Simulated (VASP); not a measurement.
# MnSb with r2SCAN + rVV10: from relaxation to properties, part 5 of 13

Aim: relax MnSb, then compute properties on the relaxed cell. The start is a cell from a database of measured crystal structures.

VASP 6.6.1, plane waves and PAW; the level of theory is named at each step.

Still holding for the runs below: The k-mesh is coarse for a metal.

So far, moment of the cell, from the last line of the log (μB): step 2 (magnetic start: ferromagnetic) 7.32.

The database entry behind the starting cell differs from later determinations by our own check (a about 0.5 % long), so it need not match the best structure at ambient conditions.

## 6. Magnetic start: antiferromagnetic, q = (1/2, 1/2, 0)

Level of this step: r2SCAN with rVV10, spin-polarised from an antiferromagnetic start; plane waves and PAW (Mn_pv, Sb) (VASP).

Next, a pattern with opposite moments, which needs a doubled cell; q is given in the reciprocal vectors of the primitive cell.

INCAR

```
SYSTEM = MnSb
PREC = Accurate
ENCUT = 400
EDIFF = 1E-06
NELM = 100
ISMEAR = 0
SIGMA = 0.05
LREAL = .FALSE.
ALGO = Normal
METAGGA = R2SCAN
LUSE_VDW = .TRUE.
IVDW_NL = 2
BPARAM = 11.95
CPARAM = 0.0093
LASPH = .TRUE.
NBANDS = 48
ISPIN = 2
MAGMOM = 4 -4 4 -4 0 0 0 0
LMAXMIX = 4
LORBIT = 11
LWAVE = .FALSE.
LCHARG = .FALSE.
KPAR = 8
ISIF = 2
```

POSCAR

```
MnSb
1.0
    8.3000000000      0.0000000000      0.0000000000
    2.0750000000      3.5940054257      0.0000000000
    0.0000000000      0.0000000000      5.7800000000
Mn Sb
4 4
Direct
    0.0000000000      0.0000000000      0.0000000000
    0.5000000000      0.0000000000      0.0000000000
    0.0000000000      0.0000000000      0.5000000000
    0.5000000000      0.0000000000      0.5000000000
    0.8333333333      0.6666666667      0.2500000000
    0.3333333333      0.6666666667      0.2500000000
    0.1666666667      0.3333333333      0.7500000000
    0.6666666667      0.3333333333      0.7500000000
```

KPOINTS

```
Automatic mesh
0
Gamma
6 6 4
0 0 0
```

PAW data sets: Mn_pv and Sb (PBE family, release 64).

Command:

```bash
$ mpirun -np 8 vasp_std
```

Output:

```text
[... set-up lines as in an earlier step ...]
 entering main loop
       N       E                     dE             d eps       ncg     rms          rms(c)
Total rVV10 correction in eV:      2.0144220    90.6048022
Total rVV10 correction in eV:      2.0144220    90.6048022
Total rVV10 correction in eV:      2.0144220    90.6048022
Total rVV10 correction in eV:      2.0144220    90.6048022
Total rVV10 correction in eV:      2.0144220    90.6048022
Total rVV10 correction in eV:      2.0144220    90.6048022
Total rVV10 correction in eV:      2.0144220    90.6048022
Total rVV10 correction in eV:      2.0144220    90.6048022
DAV:   1     0.548905891035E+03    0.54891E+03   -0.34087E+04 10896   0.130E+03
DAV:   2    -0.123290686019E+03   -0.67220E+03   -0.64627E+03  9984   0.398E+02
DAV:   3    -0.173811787463E+03   -0.50521E+02   -0.48829E+02 11528   0.117E+02
DAV:   4    -0.175459879578E+03   -0.16481E+01   -0.16397E+01 10808   0.200E+01
DAV:   5    -0.175491854554E+03   -0.31975E-01   -0.31967E-01 11168   0.336E+00    0.209E+01
Total rVV10 correction in eV:      1.9379650    90.6048039
Total rVV10 correction in eV:      1.9379650    90.6048039
Total rVV10 correction in eV:      1.9379650    90.6048039
Total rVV10 correction in eV:      1.9379650    90.6048039
Total rVV10 correction in eV:      1.9379650    90.6048039
Total rVV10 correction in eV:      1.9379650    90.6048039
Total rVV10 correction in eV:      1.9379650    90.6048039
Total rVV10 correction in eV:      1.9379650    90.6048039
DAV:   6    -0.163977931624E+03    0.11514E+02   -0.78091E+01 11152   0.713E+01    0.267E+01
Total rVV10 correction in eV:      1.9647286    90.6048047
Total rVV10 correction in eV:      1.9647286    90.6048047
Total rVV10 correction in eV:      1.9647286    90.6048047
Total rVV10 correction in eV:      1.9647286    90.6048047
Total rVV10 correction in eV:      1.9647286    90.6048047
Total rVV10 correction in eV:      1.9647286    90.6048047
Total rVV10 correction in eV:      1.9647286    90.6048047
Total rVV10 correction in eV:      1.9647286    90.6048047
DAV:   7    -0.160714722362E+03    0.32632E+01   -0.17736E+01 10528   0.356E+01    0.904E+00
Total rVV10 correction in eV:      1.9622463    90.6048044
Total rVV10 correction in eV:      1.9622463    90.6048044
Total rVV10 correction in eV:      1.9622463    90.6048044
Total rVV10 correction in eV:      1.9622463    90.6048044
Total rVV10 correction in eV:      1.9622463    90.6048044
Total rVV10 correction in eV:      1.9622463    90.6048044
Total rVV10 correction in eV:      1.9622463    90.6048044
Total rVV10 correction in eV:      1.9622463    90.6048044
DAV:   8    -0.161291354547E+03   -0.57663E+00   -0.21414E+00 10744   0.610E+00    0.516E+00
Total rVV10 correction in eV:      1.9580934    90.6048042
Total rVV10 correction in eV:      1.9580934    90.6048042
Total rVV10 correction in eV:      1.9580934    90.6048042
Total rVV10 correction in eV:      1.9580934    90.6048042
Total rVV10 correction in eV:      1.9580934    90.6048042
Total rVV10 correction in eV:      1.9580934    90.6048042
Total rVV10 correction in eV:      1.9580934    90.6048042
Total rVV10 correction in eV:      1.9580934    90.6048042
DAV:   9    -0.161251064005E+03    0.40291E-01   -0.89052E-01 10624   0.573E+00    0.275E+00
Total rVV10 correction in eV:      1.9591669    90.6048041
Total rVV10 correction in eV:      1.9591669    90.6048041
Total rVV10 correction in eV:      1.9591669    90.6048041
Total rVV10 correction in eV:      1.9591669    90.6048041
Total rVV10 correction in eV:      1.9591669    90.6048041
Total rVV10 correction in eV:      1.9591669    90.6048041
Total rVV10 correction in eV:      1.9591669    90.6048041
Total rVV10 correction in eV:      1.9591669    90.6048041
DAV:  10    -0.161333484938E+03   -0.82421E-01   -0.13394E-01  9968   0.237E+00    0.133E+00
Total rVV10 correction in eV:      1.9595292    90.6048041
Total rVV10 correction in eV:      1.9595292    90.6048041
Total rVV10 correction in eV:      1.9595292    90.6048041
Total rVV10 correction in eV:      1.9595292    90.6048041
Total rVV10 correction in eV:      1.9595292    90.6048041
Total rVV10 correction in eV:      1.9595292    90.6048041
Total rVV10 correction in eV:      1.9595292    90.6048041
Total rVV10 correction in eV:      1.9595292    90.6048041
DAV:  11    -0.161360244792E+03   -0.26760E-01   -0.89475E-02 10448   0.131E+00    0.384E-01
Total rVV10 correction in eV:      1.9597634    90.6048041
Total rVV10 correction in eV:      1.9597634    90.6048041
Total rVV10 correction in eV:      1.9597634    90.6048041
Total rVV10 correction in eV:      1.9597634    90.6048041
Total rVV10 correction in eV:      1.9597634    90.6048041
Total rVV10 correction in eV:      1.9597634    90.6048041
Total rVV10 correction in eV:      1.9597634    90.6048041
Total rVV10 correction in eV:      1.9597634    90.6048041
DAV:  12    -0.161360771665E+03   -0.52687E-03   -0.50779E-03 10976   0.324E-01    0.262E-01
Total rVV10 correction in eV:      1.9600756    90.6048041
Total rVV10 correction in eV:      1.9600756    90.6048041
Total rVV10 correction in eV:      1.9600756    90.6048041
Total rVV10 correction in eV:      1.9600756    90.6048041
Total rVV10 correction in eV:      1.9600756    90.6048041
Total rVV10 correction in eV:      1.9600756    90.6048041
Total rVV10 correction in eV:      1.9600756    90.6048041
Total rVV10 correction in eV:      1.9600756    90.6048041
DAV:  13    -0.161360600181E+03    0.17148E-03   -0.41549E-04 12288   0.102E-01    0.161E-01
Total rVV10 correction in eV:      1.9604715    90.6048041
Total rVV10 correction in eV:      1.9604715    90.6048041
Total rVV10 correction in eV:      1.9604715    90.6048041
Total rVV10 correction in eV:      1.9604715    90.6048041
Total rVV10 correction in eV:      1.9604715    90.6048041
Total rVV10 correction in eV:      1.9604715    90.6048041
Total rVV10 correction in eV:      1.9604715    90.6048041
Total rVV10 correction in eV:      1.9604715    90.6048041
DAV:  14    -0.161361139073E+03   -0.53889E-03   -0.85576E-04  9864   0.123E-01    0.563E-02
Total rVV10 correction in eV:      1.9606145    90.6048041
Total rVV10 correction in eV:      1.9606145    90.6048041
Total rVV10 correction in eV:      1.9606145    90.6048041
Total rVV10 correction in eV:      1.9606145    90.6048041
Total rVV10 correction in eV:      1.9606145    90.6048041
Total rVV10 correction in eV:      1.9606145    90.6048041
Total rVV10 correction in eV:      1.9606145    90.6048041
Total rVV10 correction in eV:      1.9606145    90.6048041
DAV:  15    -0.161361171215E+03   -0.32142E-04   -0.66101E-05 10848   0.373E-02    0.120E-02
Total rVV10 correction in eV:      1.9605988    90.6048041
Total rVV10 correction in eV:      1.9605988    90.6048041
Total rVV10 correction in eV:      1.9605988    90.6048041
Total rVV10 correction in eV:      1.9605988    90.6048041
Total rVV10 correction in eV:      1.9605988    90.6048041
Total rVV10 correction in eV:      1.9605988    90.6048041
Total rVV10 correction in eV:      1.9605988    90.6048041
Total rVV10 correction in eV:      1.9605988    90.6048041
DAV:  16    -0.161361171641E+03   -0.42544E-06   -0.37978E-06  8864   0.946E-03
Total rVV10 correction in eV:      1.9606085    90.6048041
Total rVV10 correction in eV:      1.9606085    90.6048041
Total rVV10 correction in eV:      1.9606085    90.6048041
Total rVV10 correction in eV:      1.9606085    90.6048041
Total rVV10 correction in eV:      1.9606085    90.6048041
Total rVV10 correction in eV:      1.9606085    90.6048041
Total rVV10 correction in eV:      1.9606085    90.6048041
Total rVV10 correction in eV:      1.9606085    90.6048041
Total rVV10 correction in eV:      1.9606109    90.6048041
Total rVV10 correction in eV:      1.9606109    90.6048041
Total rVV10 correction in eV:      1.9606109    90.6048041
Total rVV10 correction in eV:      1.9606109    90.6048041
Total rVV10 correction in eV:      1.9606109    90.6048041
Total rVV10 correction in eV:      1.9606109    90.6048041
Total rVV10 correction in eV:      1.9606109    90.6048041
Total rVV10 correction in eV:      1.9606109    90.6048041
   1 F= -.16136117E+03 E0= -.16135766E+03  d E =-.702321E-02  mag=    -0.0000
```

Wall time 8.6 min (8 MPI ranks of Intel Xeon Platinum 8175M at 2.50GHz (Skylake/Cascade Lake), shared host); peak memory 6.2 GiB.

From OUTCAR (step 6):

```text
   k-points           NKPTS =     48   k-points in BZ     NKDIM =     48   number of bands    NBANDS=     48

   ENCUT  =  400.0 eV  29.40 Ry    5.42 a.u.  13.54  6.77  9.43*2*pi/ulx,y,z

   NELECT =      72.0000    total number of electrons

 E-fermi :   7.6783

 spin component 1
 k-point     1 :       0.0000    0.0000    0.0000
  band No.  band energies     occupation
    ...
     31       5.4585      1.00000
     32       5.7401      1.00000
     33       6.7127      1.00000
     34       7.1654      1.00000
     35       7.5643      0.99937
     36       8.0789      0.00000
     37       8.0883      0.00000
     38       8.1250      0.00000
     39       8.6972      0.00000
     40       8.8748      0.00000
    ...

 k-point     2 :       0.1667   -0.0000    0.0000
  band No.  band energies     occupation
    ...
     32       5.8503      1.00000
     33       6.7727      1.00000
     34       6.9625      1.00000
     35       7.2072      1.00000
     36       7.5504      0.99985
     37       8.0171      0.00000
     38       8.6264      0.00000
     39       8.8138      0.00000
     40       8.8658      0.00000
     41       9.1095      0.00000
    ...

  Total       -3.1787244     -3.1335307     -1.4954511      0.0391389      0.0000000     -0.0000000
  in kB      -29.5378448    -29.1178887    -13.8962666      0.3636926      0.0000000     -0.0000000
  external PRESSURE =     -24.1840000 kB  Pullay stress =       0.0000000 kB

 POSITION                                       TOTAL-FORCE (eV/Angst)
 -----------------------------------------------------------------------------------
      0.00000      0.00000      0.00000         0.000000      0.000000      0.000000
      4.15000      0.00000      0.00000         0.000000     -0.000000     -0.000000
      0.00000      0.00000      2.89000         0.000000      0.000000      0.000000
      4.15000      0.00000      2.89000         0.000000      0.000000     -0.000000
      8.30000      2.39600      1.44500         0.049311     -0.028470      0.000000
      4.15000      2.39600      1.44500         0.049311     -0.028470      0.000000
      2.07500      1.19800      4.33500        -0.049311      0.028470      0.000000
      6.22500      1.19800      4.33500        -0.049311      0.028470      0.000000
 -----------------------------------------------------------------------------------
    total drift:                                0.000000      0.000000     -0.000000

  FREE ENERGIE OF THE ION-ELECTRON SYSTEM (eV)
  ---------------------------------------------------
  free  energy   TOTEN  =      -161.3611716406 eV

  energy  without entropy=     -161.3541484319  energy(sigma->0) =     -161.35766004

 magnetization (x)
# of ion       s       p       d       tot
------------------------------------------
    1        0.026   0.028   3.667   3.720
    2       -0.026  -0.028  -3.667  -3.720
    3        0.026   0.028   3.667   3.720
    4       -0.026  -0.028  -3.667  -3.720
    5        0.009  -0.040   0.001  -0.031
    6       -0.009   0.040  -0.001   0.031
    7        0.009  -0.040   0.001  -0.031
    8       -0.009   0.040  -0.001   0.031
--------------------------------------------------
tot          0.000   0.000   0.000   0.000

[... 2 parts as in an earlier step ...]

[... 13 further parts left out ...]
```

At this level the cell is under a tension of 2.4 GPa, so at these settings it is away from equilibrium.

Numbers from this step:

- irreducible k-points: 48
- symmetry operations: 8
- free energy (TOTEN): -161.3612 eV
- energy at zero smearing: -161.3577 eV
- Fermi energy: 7.678 eV
- pressure: -2.418 GPa

Spin moment in the PAW sphere by atom:

```
atom  spin moment in the PAW sphere (μB)
 Mn1                                3.72
 Mn2                               -3.72
 Mn3                                3.72
 Mn4                               -3.72
 Sb5                               -0.03
 Sb6                                0.03
 Sb7                               -0.03
 Sb8                                0.03
```

The energy lies +81.5 meV an atom from the first pattern. The run ends antiferromagnetic with a largest moment of 3.72 μB, and the mesh shows no gap.

## 7. The orders side by side

This step: collinear orders at r2SCAN; plane waves and PAW (VASP 6.6.1).

This step runs nothing: it gathers the runs above.

Patterns, by row:

```
                                 start  atoms  energy less that of the first (meV/atom)  largest site moment (μB)          end state
                         ferromagnetic      4                                         0                       3.8      ferromagnetic
     antiferromagnetic within the cell      4                                      76.5                       3.8  antiferromagnetic
    antiferromagnetic, q = (0, 0, 1/2)      8                                      34.7                      3.82  antiferromagnetic
antiferromagnetic, q = (1/2, 1/2, 1/2)      8                                      63.1                      3.79  antiferromagnetic
  antiferromagnetic, q = (1/2, 1/2, 0)      8                                      81.5                      3.72  antiferromagnetic
```

The session goes on in the lowest magnetic state found: ferromagnetic. So wide a spread can hold unlike occupations of d or f shells as well as the order. The patterns fill cells of other size, so they are sampled unlike, which blurs small differences between them. The next one lies 34.7 meV an atom higher.

(Part 5 of 13 ends here.)

[Lines on the potential files, build, host, timing and source positions are cut from VASP's logs without a mark.]

[Logs are printed without paths, hosts, clocks, repeated set-up lines and the standing remarks that a program may print on its own settings, such as how far it seeks lower states.]

[Hosts, paths, dates, database ids (printed as entryN), source tags and the programs' standing remarks are cut or masked in the printed files.]

[A measured line is paired with the nearest computed mode of its activity, which favours agreement.]

[In band tables of VASP the shares of atoms and orbitals are scaled to a sum of 1 inside the atoms' spheres.]
